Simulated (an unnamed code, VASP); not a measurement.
# AlP: VASP beside the unnamed code

Aim: how closely do two programs agree when they are given the same cell, functional and k mesh? The cell is taken from a series of VASP runs on this material, whose earlier steps may have relaxed, scaled or displaced it; both programs get it as it stands.

Method: plane waves, with VASP 6.6.1 beside it; zone-centre phonons at PBEsol with D3(BJ), in the unnamed code.

### 1. The structure

The structure is cubic, space group F-43m (No. 216). Conventional cell: a = 5.428 Å, b = 5.428 Å, c = 5.428 Å, α = 90.00°, β = 90.00°, γ = 90.00°. Nearest to P lie 4 Al at 2.35 Å. Al has 4 P at 2.35 Å nearest. Farther neighbours are not listed.

### 2. The unnamed code: zone-centre phonons, PBEsol with D3(BJ)

The unnamed code runs on its default PAW (the set named soft_2) files.

Second derivatives magnify differences that forces hide, and they need a tight electronic threshold.

input.yaml

```yaml
crystal:
  lattice:
    - [0.0, 2.7140433839, 2.7140433839]
    - [2.7140433839, 0.0, 2.7140433839]
    - [2.7140433839, 2.7140433839, 0.0]
  atoms:
    - { symbol: P, position: [0.25, 0.25, 0.25] }
    - { symbol: Al, position: [0.0, 0.0, 0.0] }
hamiltonian:
  xc: pbesol
  pseudopotentials: { kind: paw }
  dispersion: d3bj
kpoints:
  mp_grid: { grid: [10, 10, 10] }
scf:
  occupations: { method: gaussian, width: 0.03 }
phonons:
  method: dfpt
  qpoints: [[0, 0, 0]]
```

Started as:

```bash
> dft run input.yaml --threads 4 --pin off --max-ram 9216MiB --backend cpu --events-out ev --progress --plain --runs-dir out
```

Numbers of over 12 decimals in the logs are rounded to 6 here.

The program printed:

```text
zone centre: on kpoints.mp_grid the ground state, and the responses unless they are solved on pairs of k-points, stand on 102 of the mesh's 1000 k-points, reduced under 8 symmetry operations, with k and −k counted as one. Each operation leaves every solved displacement unchanged or reverses it
Engine: dft, aarch64-unknown-linux-gnu
Pseudopotentials: kind: paw
Pseudopotential: P, paw, valence charge 5, recommended cutoff 420 eV (normal), P.paw
Pseudopotential: Al, paw, valence charge 3, recommended cutoff 420 eV (normal), Al.paw
Functional definition: PBEsol
  exchange = pbesol_x
  correlation = pbesol_c
Crystal: 2 atoms, lattice volume = 39.983 Å³
Basis set: ecut = 420 eV, 749 PW (Γ), exchange–correlation on 54×54×54 points (8 copies of the dense FFT grid, shifted against one another)
Bands: 8, of which v1, the nominal top of the filled ones, is band 4 counted from 1 (3 counted from 0)
Symmetry: 24 space group operations
k-points: 102 of 1000 (irreducible under 8 space group operations, time reversal used)
Non-local potential: P, projectors of the file, l = 0: 2, l = 1: 2, l = 2: 2
Non-local potential: Al, projectors of the file, l = 0: 2, l = 1: 2, l = 2: 1
PAW form: soft (Blöchl's): semilocal exchange-correlation on the pseudo side does not see the compensation charge
PAW frozen core: P, regenerated for the run's functional, and the local potential with it (the file was generated under x = pbe(κ = 0.804, μ = 0.219515), c = pbe(β = 0.066725))
PAW frozen core: Al, regenerated for the run's functional, and the local potential with it (the file was generated under x = pbe(κ = 0.804, μ = 0.219515), c = pbe(β = 0.066725))
PAW one-centre angular grid: P, 110 points (default); XC on 64 Gauss nodes
PAW one-centre angular grid: Al, 110 points (default); XC on 64 Gauss nodes
Initial density: superposition of atomic densities (neutral atoms: chi_scale 0, normalization atom), corrected by the library's trained network
Initial wavefunctions: pseudopotential atomic-orbital guess
Functional: x = pbesol(κ = 0.804, μ = 0.123457), c = pbesol(β = 0.046)
SCF iter   1: F=—  HF=-1266.278160 eV  |F-HF|=—  |Δ(HF+E_count)|=         —  Δρ=3.56e-3  dr2=8.88e-3  ethr=1.77e-3  ⟨swp⟩=6.4  Hψ=7824  notcnv=0
preconditioner: auto → none  [insulator: Δε(μ)=1.350 eV  Ē_g=9.977 eV  σ=0.030 eV  W_gap=1.00  n_scr=8 (ndim 8)  ℏωp=16.6 eV  f_vac=0.000  D(μ)=0.00/eV (n_scr^D=0)  ε∞_Penn≈3.8]
SCF iter   2: F=—  HF=-1266.275693 eV  |F-HF|=—  |Δ(HF+E_count)|=   2.47e-3  Δρ=1.03e-3  dr2=4.21e-4  ethr=1.11e-4  ⟨swp⟩=3.0  Hψ=2344  notcnv=0
SCF iter   3: F=—  HF=-1266.275707 eV  |F-HF|=—  |Δ(HF+E_count)|=   1.41e-5  Δρ=3.89e-4  dr2=5.54e-5  ethr=5.26e-6  ⟨swp⟩=1.6  Hψ=952  notcnv=0
SCF iter   4: F=—  HF=-1266.275720 eV  |F-HF|=—  |Δ(HF+E_count)|=   1.25e-5  Δρ=5.30e-5  dr2=6.29e-7  ethr=6.92e-7  ⟨swp⟩=2.3  Hψ=1200  notcnv=0
SCF iter   5: F=—  HF=-1266.275720 eV  |F-HF|=—  |Δ(HF+E_count)|=   5.57e-7  Δρ=3.41e-6  dr2=3.59e-9  ethr=7.86e-9  ⟨swp⟩=2.4  Hψ=1208  notcnv=0
SCF iter   6: F=—  HF=-1266.275720 eV  |F-HF|=—  |Δ(HF+E_count)|=   2.61e-9  Δρ=4.24e-7  dr2=1.14e-10  ethr=4.48e-11  ⟨swp⟩=2.1  Hψ=1225  notcnv=0
SCF iter   7: F=-1266.275720 eV  HF=-1266.275720 eV  |F-HF|=2.27e-13  |Δ(HF+E_count)|=  2.93e-11  Δρ=3.48e-8  dr2=4.06e-13  ethr=1.00e-12  ⟨swp⟩=7.1  Hψ=4834  notcnv=0
SCF 1 converged in 7 iterations: F = -1266.275720 eV  dr2 = 4.06e-13
  greatest PAW one-centre occupation: 0.778 electrons in one spin orbital (limit 2), on the P atom at site 0 (counted from 0), in its partial waves of l = 0
DFPT response loops at Γ: preconditioner auto → none (the input reference at scf.mixing.eps_inf says where Resta's filter doesn't serve); β = 0.50; Broyden in place of MSR1
SCF converged after 7 iterations
Free energy (F): -1266.275720 eV
Harris-Foulkes:  -1266.275720 eV  (|F-HF|=2.27e-13)
Internal energy: -1266.275720 eV  (E = F + TS)
E sigma→0 (E₀):  -1266.275720 eV
Fermi energy:    5.865600 eV
--- Per-component energies (eV) ---
  E_band       = 5.256564
  E_kinetic    = 94.253091
  E_local      = -80.766061  (includes V_loc(G=0)·N_el)
  E_nonlocal   = 45.087110
  E_hartree    = 24.264653
  E_xc         = -100.799668
  E_vxc        = -90.340559  (∫ρ·V_xc dr)
  E_paw        = -1009.156454  (= ΣΔE_a)
  E_vpaw       = -11.506320  (= ΣTr[D̂ρ^β])
  E_aug_tail   = 0.000001  (compensation charges beyond the density's cutoff)
  E_ewald      = -238.677192
  E_disp       = -0.546435  (pairwise vdW)
  E_core_change = 0.065235  (= ΣΔE_core)
  E_smearing   = -0.000000  (= −TS)
  E_closure    = -0.000000  (closes the sum)
  Σ components = -1266.275720   (vs F -1266.275720, Δ=0.00e0)
--- Band table (eV; the first three rows and the last of 102) ---
  k-point 0: bands = ["-6.4620", "5.1623", "5.1623", "5.1623", "8.5079", "9.6908", "9.6908", "9.6908"]
  k-point 1: bands = ["-6.3483", "4.2888", "5.0609", "5.0609", "8.8867", "9.8878", "9.8878", "9.9810"]
  k-point 2: bands = ["-6.0190", "2.7169", "4.8320", "4.8320", "8.6679", "10.2241", "10.2241", "11.3533"]
  k-point 101: bands = ["-3.9869", "0.1263", "1.9853", "2.3026", "8.9065", "10.0825", "12.0794", "12.3475"]
--- Phonons (Γ-DFPT): 2 representative perturbations + reference, on 102 of 1000 k-points (Σ response iterations 6) ---
  k mesh reduced under 8 symmetry operations, with k and −k counted as one. Each operation leaves every solved displacement unchanged or reverses it
  ASR residual: 1.345e-5 → 0.000e0 eV/Å²; symmetrization residual: 3.411e-7 eV/Å²
  pairwise dispersion correction: d3bj (s6 = 1.0, s8 = 2.9491, a1 = 0.4466, a2_bohr = 6.1742), with the weights of each atom's references fixed at the reference crystal's, and the forces and stress that the weights' published response gives there kept as a pressure on the atom's counted neighbours (hamiltonian.dispersion)
  ASR residual per site (eV/Å²): 4.46e-6 1.34e-5
  Γ frequencies (cm⁻¹): 0.00 0.00 0.00 446.60 446.60 446.60
  non-analytic LO–TO correction: not included (Born effective charges unavailable; polar crystals: no LO–TO splitting at Γ)
--- Phonons (arbitrary-q DFPT): 1 explicit q-point ---
  q = [0, 0, 0] (of the zone-centre solve; hermiticity 6.45e-8, symmetrization 1.01e-15): 0.00 0.00 0.00 446.60 446.60 446.60
  sum rule: each row above includes the acoustic sum rule's correction from the zone centre's row sums; it moved no ω² by more than (0.37 cm⁻¹)²
```

Elapsed: 2.9 s, on 4 threads of Arm Neoverse V1, shared host; peak memory 0.4 GiB.

### 3. VASP: zone-centre phonons, PBEsol with D3(BJ)

The same cell, functional, mesh and smearing now go to VASP, with its own data sets and cutoff.

Lines of VASP's logs that name or quote its potential files are left out.

INCAR

```
SYSTEM = AlP
PREC = Accurate
ENCUT = 450
EDIFF = 1E-08
NELM = 100
ISMEAR = 0
SIGMA = 0.03
LREAL = .FALSE.
ALGO = Normal
GGA = PS
IVDW = 12
NBANDS = 10
LORBIT = 11
LWAVE = .FALSE.
LCHARG = .FALSE.
KPAR = 8
IBRION = 6
NFREE = 2
POTIM = 0.015
NSW = 1
ISIF = 2
```

POSCAR

```
AlP
1.0
    0.0000000000      2.7140433839      2.7140433839
    2.7140433839      0.0000000000      2.7140433839
    2.7140433839      2.7140433839      0.0000000000
P Al
1 1
Direct
    0.2500000000      0.2500000000      0.2500000000
    0.0000000000      0.0000000000      0.0000000000
```

KPOINTS

```
Automatic mesh
0
Gamma
10 10 10
0 0 0
```

Potentials, in the order of the species: P and Al (PBE family, release 64).

Started as:

```bash
> mpirun -np 8 vasp_std
```

The program printed:

```text
[banner, memory and clock lines left out]
running    8 mpi-ranks, on    1 nodes
 distrk:  each k-point on    1 cores,    8 groups
 distr:  one band on    1 cores,    1 groups

 POSCAR found type information on POSCAR P Al
 POSCAR found :  2 types and       2 ions
|                                                                             |
|           W    W    AA    RRRRR   N    N  II  N    N   GGGG   !!!           |
|           W    W   A  A   R    R  NN   N  II  NN   N  G    G  !!!           |
|           W    W  A    A  R    R  N N  N  II  N N  N  G       !!!           |
|           W WW W  AAAAAA  RRRRR   N  N N  II  N  N N  G  GGG   !            |
|           WW  WW  A    A  R   R   N   NN  II  N   NN  G    G                |
|           W    W  A    A  R    R  N    N  II  N    N   GGGG   !!!           |
|                                                                             |
|     For optimal performance we recommend to set                             |
|       NCORE = 2 up to number-of-cores-per-socket                            |
|     NCORE specifies how many cores store one orbital (NPAR=cpu/NCORE).      |
|     This setting can greatly improve the performance of VASP for DFT.       |
|     The default, NCORE=1 might be grossly inefficient on modern             |
|     multi-core architectures or massively parallel machines. Do your        |
|     Unfortunately you need to use the default for GW and RPA                |
|     calculations (for HF NCORE is supported but not extensively tested      |
|     yet).                                                                   |
|                                                                             |

|                                                                             |
|               ----> ADVICE to this user running VASP <----                  |
|                                                                             |
|     You enforced a specific xc type in the INCAR file but a different       |
|     [... a line on the potential file left out ...]
|     I HOPE YOU KNOW WHAT YOU ARE DOING!                                     |
|                                                                             |

 LDA part: xc-table for (Slater+PW92), standard interpolation
 POSCAR, INCAR and KPOINTS ok, starting setup
 FFT: planning ... GRIDC
 FFT: planning ... GRID_SOFT
 FFT: planning ... GRID
 WAVECAR not read
 entering main loop
       N       E                     dE             d eps       ncg     rms          rms(c)
DAV:   1     0.976147249864E+01    0.97615E+01   -0.29297E+03   964   0.539E+02
DAV:   2    -0.105429977259E+02   -0.20304E+02   -0.19418E+02  1284   0.865E+01
DAV:   3    -0.113571088164E+02   -0.81411E+00   -0.81266E+00  1160   0.175E+01
DAV:   4    -0.113643073207E+02   -0.71985E-02   -0.71979E-02  1168   0.198E+00
DAV:   5    -0.113644171083E+02   -0.10979E-03   -0.10979E-03  1162   0.222E-01    0.446E+00
DAV:   6    -0.110483200419E+02    0.31610E+00   -0.60024E-01  1046   0.308E+00    0.277E+00
DAV:   7    -0.109920692965E+02    0.56251E-01   -0.21930E-01  1168   0.200E+00    0.131E+00
DAV:   8    -0.109895655202E+02    0.25038E-02   -0.14429E-02  1044   0.615E-01    0.166E-01
DAV:   9    -0.109894724175E+02    0.93103E-04   -0.78988E-04  1044   0.159E-01    0.617E-02
DAV:  10    -0.109895203950E+02   -0.47977E-04   -0.71269E-05  1060   0.487E-02    0.107E-02
DAV:  11    -0.109895232605E+02   -0.28655E-05   -0.70083E-06  1172   0.149E-02    0.108E-02
DAV:  12    -0.109895235408E+02   -0.28035E-06   -0.11731E-06  1078   0.535E-03    0.295E-03
DAV:  13    -0.109895235282E+02    0.12582E-07   -0.38492E-08  1070   0.123E-03    0.203E-03
DAV:  14    -0.109895234940E+02    0.34221E-07   -0.92014E-09   616   0.469E-04    0.575E-04
DAV:  15    -0.109895234801E+02    0.13926E-07   -0.29124E-09   502   0.272E-04    0.122E-04
DAV:  16    -0.109895234805E+02   -0.42701E-09   -0.14899E-10   488   0.890E-05
   1 F= -.11535811E+02 E0= -.11535811E+02  d E =-.298351E-15
[...]
2 F= -.11534622E+02 E0= -.11534622E+02  d E =-.184695E-11
[...]
3 F= -.11534622E+02 E0= -.11534622E+02  d E =-.184988E-11
[...]
4 F= -.11534622E+02 E0= -.11534622E+02  d E =-.184916E-11
 Finite differences progress:
  Degree of freedom:   2/  2
  Displacement:        1/  2
  Total:               3/  4
 bond charge predicted
       N       E                     dE             d eps       ncg     rms          rms(c)
DAV:   1    -0.109881378708E+02    0.19702E-03   -0.59659E-02  3444   0.155E+00    0.134E-01
DAV:   2    -0.109883381167E+02   -0.20025E-03   -0.21669E-03  4100   0.304E-01    0.595E-02
DAV:   3    -0.109883305681E+02    0.75486E-05   -0.82660E-05  3884   0.600E-02    0.268E-02
DAV:   4    -0.109883347221E+02   -0.41540E-05   -0.17944E-05  3964   0.270E-02    0.812E-03
DAV:   5    -0.109883349208E+02   -0.19875E-06   -0.15830E-06  3994   0.800E-03    0.379E-03
DAV:   6    -0.109883348989E+02    0.21909E-07   -0.25376E-07  3996   0.299E-03    0.105E-03
DAV:   7    -0.109883349009E+02   -0.19992E-08   -0.25440E-08  3088   0.968E-04
   5 F= -.11534622E+02 E0= -.11534622E+02  d E =-.184502E-11
 Finite differences progress:
  Degree of freedom:   2/  2
  Displacement:        2/  2
  Total:               4/  4
```

(Part 1 of 2 ends here.)

[Lines on the potential files, build, host, timing and source positions are cut from VASP's logs without a mark.]

[Logs are printed without paths, hosts, clocks, repeated set-up lines and the standing remarks that a program may print on its own settings, such as how far it seeks lower states.]

[Hosts, paths, dates, database ids (printed as entryN), source tags and the programs' standing remarks are cut or masked in the printed files.]
